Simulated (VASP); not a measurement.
# TiAs (P3m1) in VASP: single point with PBEsol

Aim: the single point of TiAs with PBEsol.

Program: VASP 6.6.1. These are calculated values, not measurements. Logs are shortened: lines on timing, memory, paths and dates and some standing lists are left out, and cuts for length are marked.

### 1 The cell of the first run

The structure is trigonal, space group P3m1 (No. 156). Conventional cell: a = 3.680 Å, b = 3.680 Å, c = 6.024 Å, α = 90.00°, β = 90.00°, γ = 120.00°. Within 3.4 Å of Ti (site symmetry 3m) lie 6 As at 2.60 to 2.63 Å and 2 Ti at 3.01 Å. Within 3.4 Å of Ti (site symmetry 3m) lie 6 As at 2.58 to 2.60 Å and 2 Ti at 3.01 Å. As (site symmetry 3m) has 6 Ti at 2.58 to 2.63 Å within 3.4 Å. Within 3.4 Å of As (site symmetry 3m) lie 6 Ti at 2.60 Å.

### 2 Single point, PBEsol

INCAR

```
PREC = Accurate
ENCUT = 500
EDIFF = 1E-6
ISMEAR = 1
SIGMA = 0.1
LREAL = F
LASPH = T
NELM = 120
ALGO = Normal
ISIF = 2
LWAVE = F
LCHARG = T
GGA = PS
LELF = T
LVHAR = T
NBANDS = 25
GGA_COMPAT = F
```

KPOINTS

```
Automatic mesh
0
Gamma
  7 7 4
```

POSCAR

```
TiAs
1.0
    3.6801880000      0.0000000000      0.0000000000
   -1.8400940000      3.1871360000      0.0000000000
    0.0000000000      0.0000000000      6.0236670000
Ti As
2 2
Direct
    0.0000000000      0.0000000000      0.5000000000
    0.0000000000      0.0000000000      0.0000000000
    0.6666666667      0.3333333333      0.7583005916
    0.3333333333      0.6666666667      0.2500000000
```

Potentials or basis: VASP PAW PBE potentials, release 64 (Ti_sv, As).

On the command line:

```
cat potpaw_PBE.64/Ti_sv/POTCAR potpaw_PBE.64/As/POTCAR > POTCAR
mpirun -np 1 vasp_std > vasp.out
```

OUTCAR:

```text
PREC = Accurate
   ENCUT = 500
   EDIFF = 1E-6
   ISMEAR = 1
   LREAL = F
   LASPH = T
   NELM = 120
   ISIF = 2
   GGA = PS

 ion  position               nearest neighbor table
   1  0.000  0.000  0.500-   4 2.60   4 2.60   4 2.60   3 2.63   3 2.63   3 2.63
   2  0.000  0.000  0.000-   3 2.58   3 2.58   3 2.58   4 2.60   4 2.60   4 2.60
   3  0.667  0.333  0.758-   2 2.58   2 2.58   2 2.58   1 2.63   1 2.63   1 2.63
   4  0.333  0.667  0.250-   1 2.60   2 2.60   1 2.60   2 2.60   1 2.60   2 2.60

  LATTYP: Found a hexagonal cell.
 ALAT       =     3.6801880000
 C/A-ratio  =     1.6367824144

  Lattice vectors:

 A1 = (   3.6801880000,   0.0000000000,   0.0000000000)
 A2 = (  -1.8400940000,   3.1871360000,   0.0000000000)
 A3 = (   0.0000000000,   0.0000000000,   6.0236670000)

Analysis of symmetry for initial positions (statically):
=====================================================================
 Subroutine PRICEL returns:
 Original cell was already a primitive cell.

 Routine SETGRP: Setting up the symmetry group for a
 hexagonal supercell.

 Subroutine GETGRP returns: Found  6 space group operations
 (whereof  6 operations were pure point group operations)
 out of a pool of 24 trial point group operations.

The static configuration has the point symmetry C_3v.

Analysis of symmetry for dynamics (positions and initial velocities):
=====================================================================
 Subroutine PRICEL returns:
 Original cell was already a primitive cell.

 Routine SETGRP: Setting up the symmetry group for a
 hexagonal supercell.

 Subroutine GETGRP returns: Found  6 space group operations
 (whereof  6 operations were pure point group operations)
 out of a pool of 24 trial point group operations.

The dynamic configuration has the point symmetry C_3v.

 Subroutine INISYM returns: Found  6 space group operations
 (whereof  6 operations are pure point group operations),
 and found     1 'primitive' translations

----------------------------------------------------------------------------------------

                                     Primitive cell

  volume of cell :      70.6532

  direct lattice vectors                    reciprocal lattice vectors
[... 83 lines left out ...]
   ISTART =      0    job   : 0-new  1-cont  2-samecut
   ICHARG =      2    charge: 1-file 2-atom 10-const
   ISPIN  =      1    spin polarized calculation?
   LNONCOLLINEAR =      F non collinear calculations
   LSORBIT =      F    spin-orbit coupling
   LASPH  =      T    aspherical Exc in radial PAW
   ENCUT  =  500.0 eV  36.75 Ry    6.06 a.u.   6.71  6.71 10.98*2*pi/ulx,y,z
   NELM   =    120;   NELMIN=  2; NELMDL= -5     # of ELM steps
   EDIFF  = 0.1E-05   stopping-criterion for ELM
   LREAL  =      F    real-space projection
   EDIFFG = 0.1E-04   stopping-criterion for IOM
   NSW    =      0    number of steps for IOM
   IBRION =     -1    ionic relax: 0-MD 1-quasi-New 2-CG
   NFREE  =      0    steps in history (QN), initial steepest desc. (CG)
   ISIF   =      2    stress and relaxation
   ISYM   =      2    0-nonsym 1-usesym 2-fastsym
   POTIM  = 0.5000    time-step for ionic-motion
   TEBEG  =    0.0;   TEEND  =   0.0 temperature during run
   PSTRESS=    0.0 pullay stress
   NELECT =      34.0000    total number of electrons
   NUPDOWN=      -1.0000    fix difference up-down
   EMIN   =  10.00;   EMAX   =-10.00  energy-range for DOS
   EFERMI =   0.00;   METHOD = LEGACY
   ISMEAR =     1;   SIGMA  =   0.10  broadening in eV -4-tet -1-fermi 0-gaus
   EFERMI_NEDOS =   21; number of points for ismear=-14 and -15
   IALGO  =     38    algorithm
   IMIX   =      4    mixing-type and parameters
     AMIX     =   0.40;   BMIX     =  1.00
     AMIX_MAG =   1.60;   BMIX_MAG =  1.00
  volume/ion in A,a.u.               =      17.66       119.20
  Fermi-wavevector in a.u.,A,eV,Ry     =   1.282894  2.424317 22.392684  1.645816
  Thomas-Fermi vector in A             =   2.415178
   LORBIT       =      0    0 simple, 1 ext, 2 COOP (PROOUT), +10 PAW based schemes
   GGA     = PS    functional components
   LHFCALC =     F    Hartree Fock is set to
   AEXX    =    0.0000 exact exchange contribution
   IVDW    =     0    specifies the selected vdW correction
   LEPSILON=     F    determine dielectric tensor
   LRPA    =     F    only Hartree local field effects (RPA)
 non-spin polarized calculation
 Methfessel and Paxton  Order N= 1 SIGMA  =   0.10
  energy-cutoff  :      500.00
  volume of cell :       70.65
 maximum number of plane-waves:      1822
 NGX is ok and might be reduce to    28
   NGX = 13   NGY = 13   NGZ = 21

 number of electron      34.0000002 magnetization

 Free energy of the ion-electron system (eV)
  ---------------------------------------------------
  ext. energy  EPLUGINS =         0.00000000
  ---------------------------------------------------
  free energy    TOTEN  =       -30.71067745 eV

  energy without entropy =      -30.71295726  energy(sigma->0) =      -30.71143739

 E-fermi :   7.4987     XC(G=0): -11.2270

 val. band max:        7.4565304099   @ k =   0.0000   0.0000   0.2500
 cond. band min:       7.4990512225   @ k =   0.1429   0.1429   0.5000
 fundamental gap:      0.0425208126
 Fermi energy:         7.4986767250

 k-point     1 :       0.0000    0.0000    0.0000
  band No.  band energies     occupation
      1     -49.6203      2.00000
      2     -49.5665      2.00000
      3     -26.0344      2.00000
      4     -26.0344      2.00000
      5     -25.9892      2.00000
      6     -25.9865      2.00000
[... 661 lines left out ...]
     24      10.5005      0.00000
     25      11.2004      0.00000

 [... further k-points ...]
[... 5 lines left out ...]
  --------------------------------------------------------------------------------------
  -------------------------------------------------------------------------------------
  Total       -1.8919457     -1.8919454     -0.6764063      0.0000000      0.0000000     -0.0000000
  in kB      -42.9030041    -42.9029960    -15.3386325      0.0000000      0.0000000     -0.0000000
  external PRESSURE =     -33.7148775 kB  Pullay stress =       0.0000000 kB

 VOLUME and BASIS-vectors are now :
 -----------------------------------------------------------------------------
  energy-cutoff  :      500.00
  volume of cell :       70.65
      direct lattice vectors                 reciprocal lattice vectors
     3.680188000  0.000000000  0.000000000     0.271725249  0.156880660  0.000000000
    -1.840094000  3.187136000  0.000000000     0.000000000  0.313761321  0.000000000
     0.000000000  0.000000000  6.023667000     0.000000000  0.000000000  0.166011833

 POSITION                                       TOTAL-FORCE (eV/Angst)
 -----------------------------------------------------------------------------------
      0.00000      0.00000      3.01183         0.000000     -0.000000      0.165669
      0.00000      0.00000      0.00000         0.000000     -0.000000      0.188810
      1.84009      1.06238      4.56775        -0.000000      0.000000     -0.499139
     -0.00000      2.12476      1.50592         0.000000     -0.000000      0.144661
 -----------------------------------------------------------------------------------
    total drift:                               -0.000000     -0.000000      0.000078

  FREE ENERGIE OF THE ION-ELECTRON SYSTEM (eV)
  ---------------------------------------------------
  free  energy   TOTEN  =       -30.7106774542 eV

  energy  without entropy=      -30.7129572624  energy(sigma->0) =      -30.71143739
```

OSZICAR:

```text
N       E                     dE             d eps       ncg     rms          rms(c)
DAV:   1     0.350504494363E+03    0.35050E+03   -0.15895E+04  1400   0.142E+03
DAV:   2     0.300190191007E+01   -0.34750E+03   -0.33715E+03  1402   0.427E+02
DAV:   3    -0.327264384962E+02   -0.35728E+02   -0.34860E+02  2385   0.122E+02
DAV:   4    -0.351388433566E+02   -0.24124E+01   -0.23985E+01  1913   0.267E+01
DAV:   5    -0.352606440891E+02   -0.12180E+00   -0.12178E+00  2046   0.496E+00    0.159E+01
DAV:   6    -0.309696573873E+02    0.42910E+01   -0.25773E+01  1756   0.425E+01    0.469E+00
DAV:   7    -0.308124624948E+02    0.15719E+00   -0.38457E+00  1770   0.163E+01    0.373E+00
DAV:   8    -0.307479848251E+02    0.64478E-01   -0.81253E-01  1941   0.525E+00    0.271E+00
DAV:   9    -0.307291279568E+02    0.18857E-01   -0.34097E-01  1949   0.441E+00    0.120E+00
DAV:  10    -0.307107645193E+02    0.18363E-01   -0.11992E-01  1722   0.306E+00    0.311E-01
DAV:  11    -0.307106174379E+02    0.14708E-03   -0.54369E-03  1913   0.639E-01    0.761E-02
DAV:  12    -0.307106855703E+02   -0.68132E-04   -0.60338E-04  2042   0.175E-01    0.427E-02
DAV:  13    -0.307106818797E+02    0.36906E-05   -0.10822E-04  1828   0.890E-02    0.162E-02
DAV:  14    -0.307106770146E+02    0.48651E-05   -0.19376E-05  1804   0.407E-02    0.309E-03
DAV:  15    -0.307106774542E+02   -0.43955E-06   -0.53619E-07  1136   0.656E-03
   1 F= -.30710677E+02 E0= -.30711437E+02  d E =0.227981E-02
```

stdout:

```text
POSCAR found type information on POSCAR TiAs
 POSCAR found :  2 types and       4 ions
 scaLAPACK will be used
 -----------------------------------------------------------------------------
|                                                                             |
|                                                                             |
|     You enforced a specific xc type in the INCAR file but a different       |
|     I HOPE YOU KNOW WHAT YOU ARE DOING!                                     |
|                                                                             |
 -----------------------------------------------------------------------------

 LDA part: xc-table for (Slater+PW92), standard interpolation
 POSCAR, INCAR and KPOINTS ok, starting setup
 FFT: planning ... GRIDC
 FFT: planning ... GRID_SOFT
 FFT: planning ... GRID
 WAVECAR not read
 entering main loop
```

It took 57 s on 1 thread of Intel Xeon 8481C, shared host; peak memory 0.2 GiB.

What came out:

* Free energy: -30.7107 eV
* Pressure: -3.4 GPa
* Largest force: 0.499 eV/Å
* Band gap on the k mesh: zero (bands 17 and 18 overlap by 0.70 eV)

Forces in eV/Å, atoms in the order of the input:
```
Ti   0.000  0.000  0.166
Ti   0.000  0.000  0.189
As   0.000  0.000 -0.499
As   0.000  0.000  0.145
```

Stress tensor (GPa, compression positive):
```
-4.29  0.00  0.00
 0.00 -4.29  0.00
 0.00  0.00 -1.53
```

Levels at points of the mesh, in eV from the Fermi level:
```
           k point  band 14  band 15  band 16  band 17  band 18  band 19  band 20  band 21
(0.00, 0.00, 0.00)    -1.35    -0.21    -0.21    -0.06    -0.06     0.83     0.88     0.88
(0.00, 0.00, 0.50)    -2.05    -1.90    -1.90     0.39     0.39     0.40     0.40     0.99
```

Caveat: the cell stands under tension; the PAW data sets were made with another functional, which shifts forces and pressure a little.

The gap in the log of VASP goes by the Fermi energy; the results here count the filled bands.